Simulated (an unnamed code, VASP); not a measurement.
# Fe2P2O7 in two plane-wave programs

Wanted: the spread between two codes on one cell, functional and k mesh.

Calculated with the unnamed code; plane waves, with VASP 6.6.1 beside it; single point at LDA, DFT+U.

### 1. The starting structure

The cell holds 11 atoms: 2 Fe, 2 P and 7 O. Its edges and angles: a = 4.445 Å, b = 5.164 Å, c = 5.364 Å, α = 103.9°, β = 97.6°, γ = 98.8°.

### 2. The unnamed code: single point, LDA, DFT+U

The unnamed code runs on its default PAW (the set named soft_2) files.

With cell and atoms fixed, the geometry can't cause a difference; cores, projectors, grids and the points listed under the comparison can.

input.yaml reads:

```yaml
crystal:
  lattice:
    - [4.4452338928, 0.0098022343, 0.0228697615]
    - [-0.8037541596, 5.101120366, -0.0094832425]
    - [-0.7288915193, -1.4134316752, 5.122934486]
  atoms:
    - { symbol: Fe, position: [0.4843319318, 0.3164194366, 0.6966524948] }
    - { symbol: Fe, position: [0.5156680682, 0.6835805634, 0.3033475052] }
    - { symbol: P, position: [0.0928446498, 0.7799942829, 0.7829621338] }
    - { symbol: P, position: [0.9071553502, 0.2200057171, 0.2170378662] }
    - { symbol: O, position: [0.2821569086, 0.6175228078, 0.9213215895] }
    - { symbol: O, position: [0.7178430914, 0.3824771922, 0.0786784105] }
    - { symbol: O, position: [0.2805885902, 0.9327297318, 0.6276664447] }
    - { symbol: O, position: [0.7194114098, 0.0672702682, 0.3723335553] }
    - { symbol: O, position: [0.2147719566, 0.3854355529, 0.3753819963] }
    - { symbol: O, position: [0.7852280434, 0.6145644471, 0.6246180037] }
    - { symbol: O, position: [0.0, 0.0, 0.0] }
hamiltonian:
  xc: lda
  pseudopotentials: { kind: paw }
  hubbard: { sites: [{ species: Fe, l: d, u_eff: 2.0 }] }
kpoints:
  mp_grid: { grid: [4, 4, 3] }
scf:
  occupations: { method: gaussian, width: 0.05 }
  n_extra_bands: 6
output:
  forces: true
  stress: true
  eigenvalues: true
  write_density: true
  write_potential: true
  elf: true
  volumetric_format: npy
```

Run with:

```
$ dft run input.yaml --threads 4 --pin off --max-ram 9216MiB --backend cpu --events-out ev --progress --plain --runs-dir out
```

Numbers of over 12 decimals in the logs are rounded to 6 here.

Output:

```text
Fe: projections on atomic orbitals take those of the free atom [Ne] 3s2 3p6 3d6 4s2, of charge +0.00 (hamiltonian.pseudopotentials.projection_atoms); the dataset's partial waves leave at most 1.1e-6 of an orbital's norm unspanned inside its sphere
P: projections on atomic orbitals take those of the free atom [Ne] 3s2 3p3, of charge +0.00 (hamiltonian.pseudopotentials.projection_atoms); the dataset's partial waves leave at most 1.0e-7 of an orbital's norm unspanned inside its sphere
O: projections on atomic orbitals take those of the free atom [He] 2s2 2p4, of charge +0.00 (hamiltonian.pseudopotentials.projection_atoms); the dataset's partial waves leave at most 1.9e-8 of an orbital's norm unspanned inside its sphere
scf.n_extra_bands = 6 over 42 filled bands (N_el = 84.0): the run solves 48 bands
Engine: dft, aarch64-unknown-linux-gnu
Pseudopotentials: kind: paw
Pseudopotential: Fe, paw, valence charge 16, recommended cutoff 420 eV (normal), Fe.paw
Pseudopotential: P, paw, valence charge 5, recommended cutoff 420 eV (normal), P.paw
Pseudopotential: O, paw, valence charge 6, recommended cutoff 420 eV (normal), O.paw
Functional definition: SPW92
  exchange = slater_x
  correlation = pw_c
Crystal: 11 atoms, lattice volume = 116.258 Å³
Basis set: ecut = 420 eV, 2289 PW (Γ)
Bands: 48, of which v1, the nominal top of the filled ones, is band 42 counted from 1 (41 counted from 0)
Symmetry: 2 space group operations
Space group: P-1 (ITA 2), of the structure as read, at distance tolerance 4.9e-5 Å
k-points: 26 of 48
Non-local potential: Fe, projectors of the file, l = 0: 3, l = 1: 2, l = 2: 3, l = 3: 1
Non-local potential: P, projectors of the file, l = 0: 2, l = 1: 2, l = 2: 2
Non-local potential: O, projectors of the file, l = 0: 2, l = 1: 2, l = 2: 1
PAW form: soft (Blöchl's): semilocal exchange-correlation on the pseudo side does not see the compensation charge
PAW frozen core: Fe, regenerated for the run's functional, and the local potential with it (the file was generated under x = pbe(κ = 0.804, μ = 0.219515), c = pbe(β = 0.066725))
PAW frozen core: P, regenerated for the run's functional, and the local potential with it (the file was generated under x = pbe(κ = 0.804, μ = 0.219515), c = pbe(β = 0.066725))
PAW frozen core: O, regenerated for the run's functional, and the local potential with it (the file was generated under x = pbe(κ = 0.804, μ = 0.219515), c = pbe(β = 0.066725))
PAW one-centre angular grid: Fe, 590 points (default); XC on 64 Gauss nodes
PAW one-centre angular grid: P, 110 points (default); XC on 64 Gauss nodes
PAW one-centre angular grid: O, 110 points (default); XC on 64 Gauss nodes
Initial density: superposition of atomic densities (chi_scale 0.1, normalization cell, long waves of neutral atoms under a Hubbard term (reshape's long-wave potential 0.13 eV rms, cloud 1.98 Å wide))
Initial wavefunctions: pseudopotential atomic-orbital guess
Functional: x = slater, c = lda
SCF iter   1: F=—  HF=-14200.646757 eV  |F-HF|=—  |Δ(HF+E_count)|=         —  Δρ=4.83e-1  dr2=3.16e2  ethr=3.10e-3  ⟨swp⟩=9.3  Hψ=5537  notcnv=0
preconditioner: auto → Kerker (q_TF=auto, 2.584 Å⁻¹)  [metal: Δε(μ)=0.034 eV  Ē_g=9.487 eV  σ=0.050 eV  W_gap=0.35  n_scr=32 (ndim 8)  ℏωp=28.4 eV  f_vac=0.005  D(μ)=9.15/eV (n_scr^D=106)]
SCF iter   2: F=—  HF=-14210.871575 eV  |F-HF|=—  |Δ(HF+E_count)|=    1.02e1  Δρ=5.37e-1  dr2=2.51e2  ethr=3.10e-3  ⟨swp⟩=12.4  Hψ=5302  notcnv=0  defer=36
SCF iter   3: F=—  HF=-14178.579384 eV  |F-HF|=—  |Δ(HF+E_count)|=    3.23e1  Δρ=1.82e-1  dr2=1.85e1  ethr=3.10e-3  ⟨swp⟩=6.6  Hψ=3390  notcnv=0  defer=19
SCF iter   4: F=—  HF=-14175.479228 eV  |F-HF|=—  |Δ(HF+E_count)|=    3.10e0  Δρ=3.89e-2  dr2=9.62e-1  ethr=3.10e-3  ⟨swp⟩=4.1  Hψ=3024  notcnv=0  defer=49
SCF iter   5: F=—  HF=-14175.605201 eV  |F-HF|=—  |Δ(HF+E_count)|=   1.26e-1  Δρ=1.81e-2  dr2=2.33e-1  ethr=1.15e-3  ⟨swp⟩=4.2  Hψ=2971  notcnv=0  defer=50
SCF iter   6: F=—  HF=-14175.608567 eV  |F-HF|=—  |Δ(HF+E_count)|=   3.37e-3  Δρ=1.47e-2  dr2=1.24e-1  ethr=2.78e-4  ⟨swp⟩=3.1  Hψ=2587  notcnv=0  defer=50
SCF iter   7: F=—  HF=-14175.601764 eV  |F-HF|=—  |Δ(HF+E_count)|=   6.80e-3  Δρ=1.02e-2  dr2=5.26e-2  ethr=1.47e-4  ⟨swp⟩=2.9  Hψ=2063  notcnv=0  defer=50
SCF iter   8: F=—  HF=-14175.603355 eV  |F-HF|=—  |Δ(HF+E_count)|=   1.59e-3  Δρ=4.25e-3  dr2=1.42e-2  ethr=6.27e-5  ⟨swp⟩=3.2  Hψ=2246  notcnv=0  defer=50
SCF iter   9: F=—  HF=-14175.601534 eV  |F-HF|=—  |Δ(HF+E_count)|=   1.82e-3  Δρ=2.18e-3  dr2=4.10e-3  ethr=1.70e-5  ⟨swp⟩=2.6  Hψ=1896  notcnv=0  defer=50
SCF iter  10: F=—  HF=-14175.600739 eV  |F-HF|=—  |Δ(HF+E_count)|=   7.95e-4  Δρ=4.00e-4  dr2=2.34e-4  ethr=4.88e-6  ⟨swp⟩=2.0  Hψ=2173  notcnv=0  defer=50
SCF iter  11: F=—  HF=-14175.600711 eV  |F-HF|=—  |Δ(HF+E_count)|=   2.84e-5  Δρ=1.10e-4  dr2=2.64e-5  ethr=2.79e-7  ⟨swp⟩=2.1  Hψ=1981  notcnv=0  defer=50
SCF iter  12: F=—  HF=-14175.600711 eV  |F-HF|=—  |Δ(HF+E_count)|=   2.88e-7  Δρ=1.02e-4  dr2=1.06e-5  ethr=3.15e-8  ⟨swp⟩=2.0  Hψ=2070  notcnv=0  defer=50
SCF iter  13: F=—  HF=-14175.600709 eV  |F-HF|=—  |Δ(HF+E_count)|=   2.06e-6  Δρ=4.00e-5  dr2=2.38e-6  ethr=1.27e-8  ⟨swp⟩=2.0  Hψ=2082  notcnv=0  defer=50
SCF iter  14: F=—  HF=-14175.600709 eV  |F-HF|=—  |Δ(HF+E_count)|=   3.93e-7  Δρ=1.19e-5  dr2=2.52e-7  ethr=2.83e-9  ⟨swp⟩=2.2  Hψ=1901  notcnv=0  defer=50
SCF iter  15: F=-14175.600709 eV  HF=-14175.600709 eV  |F-HF|=7.96e-8  |Δ(HF+E_count)|=   1.35e-8  Δρ=8.90e-6  dr2=8.30e-8  ethr=1.19e-10  ⟨swp⟩=24.9  Hψ=12267  notcnv=0
SCF 1 converged in 15 iterations: F = -14175.600709 eV  dr2 = 8.30e-8
  greatest PAW one-centre occupation: 1.002 electrons in one spin orbital (limit 2), on the Fe atom at site 1 (counted from 0), in its partial waves of l = 1
SCF converged after 15 iterations
Free energy (F): -14175.600709 eV
Harris-Foulkes:  -14175.600709 eV  (|F-HF|=7.96e-8)
Internal energy: -14175.600709 eV  (E = F + TS)
E sigma→0 (E₀):  -14175.600709 eV
Fermi energy:    8.967921 eV
--- Per-component energies (eV) ---
  E_band       = -798.372168
  E_kinetic    = 2081.100271
  E_local      = -8798.907696  (includes V_loc(G=0)·N_el)
  E_nonlocal   = 874.316976
  E_hartree    = 3503.364189
  E_xc         = -859.973934
  E_vxc        = -1072.243161  (∫ρ·V_xc dr)
  E_hubbard    = 1.201766  (on-site DFT+U / exact-exchange correction)
  E_vhub       = -10.720529  (the Hubbard potential's part of the band-sum identity)
  E_paw        = -4728.068676  (= ΣΔE_a)
  E_vpaw       = -878.681043  (= ΣTr[D̂ρ^β])
  E_aug_tail   = 0.019553  (compensation charges beyond the density's cutoff)
  E_ewald      = -6250.369381
  E_core_change = 1.716225  (= ΣΔE_core)
  E_smearing   = -0.000000  (= −TS)
  E_closure    = -0.000000  (closes the sum)
  Σ components = -14175.600709   (vs F -14175.600709, Δ=0.00e0)
--- Forces (eV/Å), atoms counted from 1 ---
  atom   1  Fe     0.39745880     1.24894833    -0.68048178
  atom   2  Fe    -0.39745880    -1.24894833     0.68048178
  atom   3  P      0.05497915     0.52150944     0.09459733
  atom   4  P     -0.05497915    -0.52150944    -0.09459733
  atom   5  O      0.58965371    -0.91899989     0.56285190
  atom   6  O     -0.58965371     0.91899989    -0.56285190
  atom   7  O      0.10164382     0.28672932    -0.37049612
  atom   8  O     -0.10164382    -0.28672932     0.37049612
  atom   9  O      1.30256479     0.22716409     0.78269474
  atom  10  O     -1.30256479    -0.22716409    -0.78269474
  atom  11  O      0.00000000     0.00000000     0.00000000
  max |Σ_I F_I| component: 0.00e0 eV/Å
--- Stress (GPa, compression-positive) ---
       -8.378333       3.275018       1.027843
        3.275028      -7.337691      -0.683976
        1.027857      -0.683980     -13.137589
  P = ⅓ Tr σ = -9.6179 GPa (-96.179 kbar)
--- Band table (eV; the first three rows and the last of 26) ---
  k-point 0: bands = [... 38 lower, 7.8368, 8.0118, 8.1216, 8.3040, 9.7074, 9.7469, 9.8512, 10.2603, ... 2 higher]
  k-point 1: bands = [... 38 lower, 7.8919, 7.9434, 8.1905, 8.2775, 9.6770, 9.8645, 10.0929, 10.3213, ... 2 higher]
  k-point 2: bands = [... 38 lower, 7.9329, 8.0399, 8.1320, 8.1910, 9.6491, 9.7991, 9.9963, 10.3228, ... 2 higher]
  k-point 25: bands = [... 38 lower, 7.8511, 7.9462, 8.2444, 8.3522, 9.6369, 9.9588, 10.0268, 10.1861, ... 2 higher]
Occupation matrices written to <dir>
```

Wall time 6.7 s (4 threads of Arm Neoverse V1, shared host); peak memory 0.59 GiB; 26 s of CPU time.

The run ends at a pressure of -9.62 GPa, with forces up to 1.5 eV/Å.

(Continued in part 2 of 2.)

[Lines on the potential files, build, host, timing and source positions are cut from VASP's logs without a mark.]

[Logs are printed without paths, hosts, clocks, repeated set-up lines and the standing remarks that a program may print on its own settings, such as how far it seeks lower states.]

[Hosts, paths, dates, database ids (printed as entryN), source tags and the programs' standing remarks are cut or masked in the printed files.]
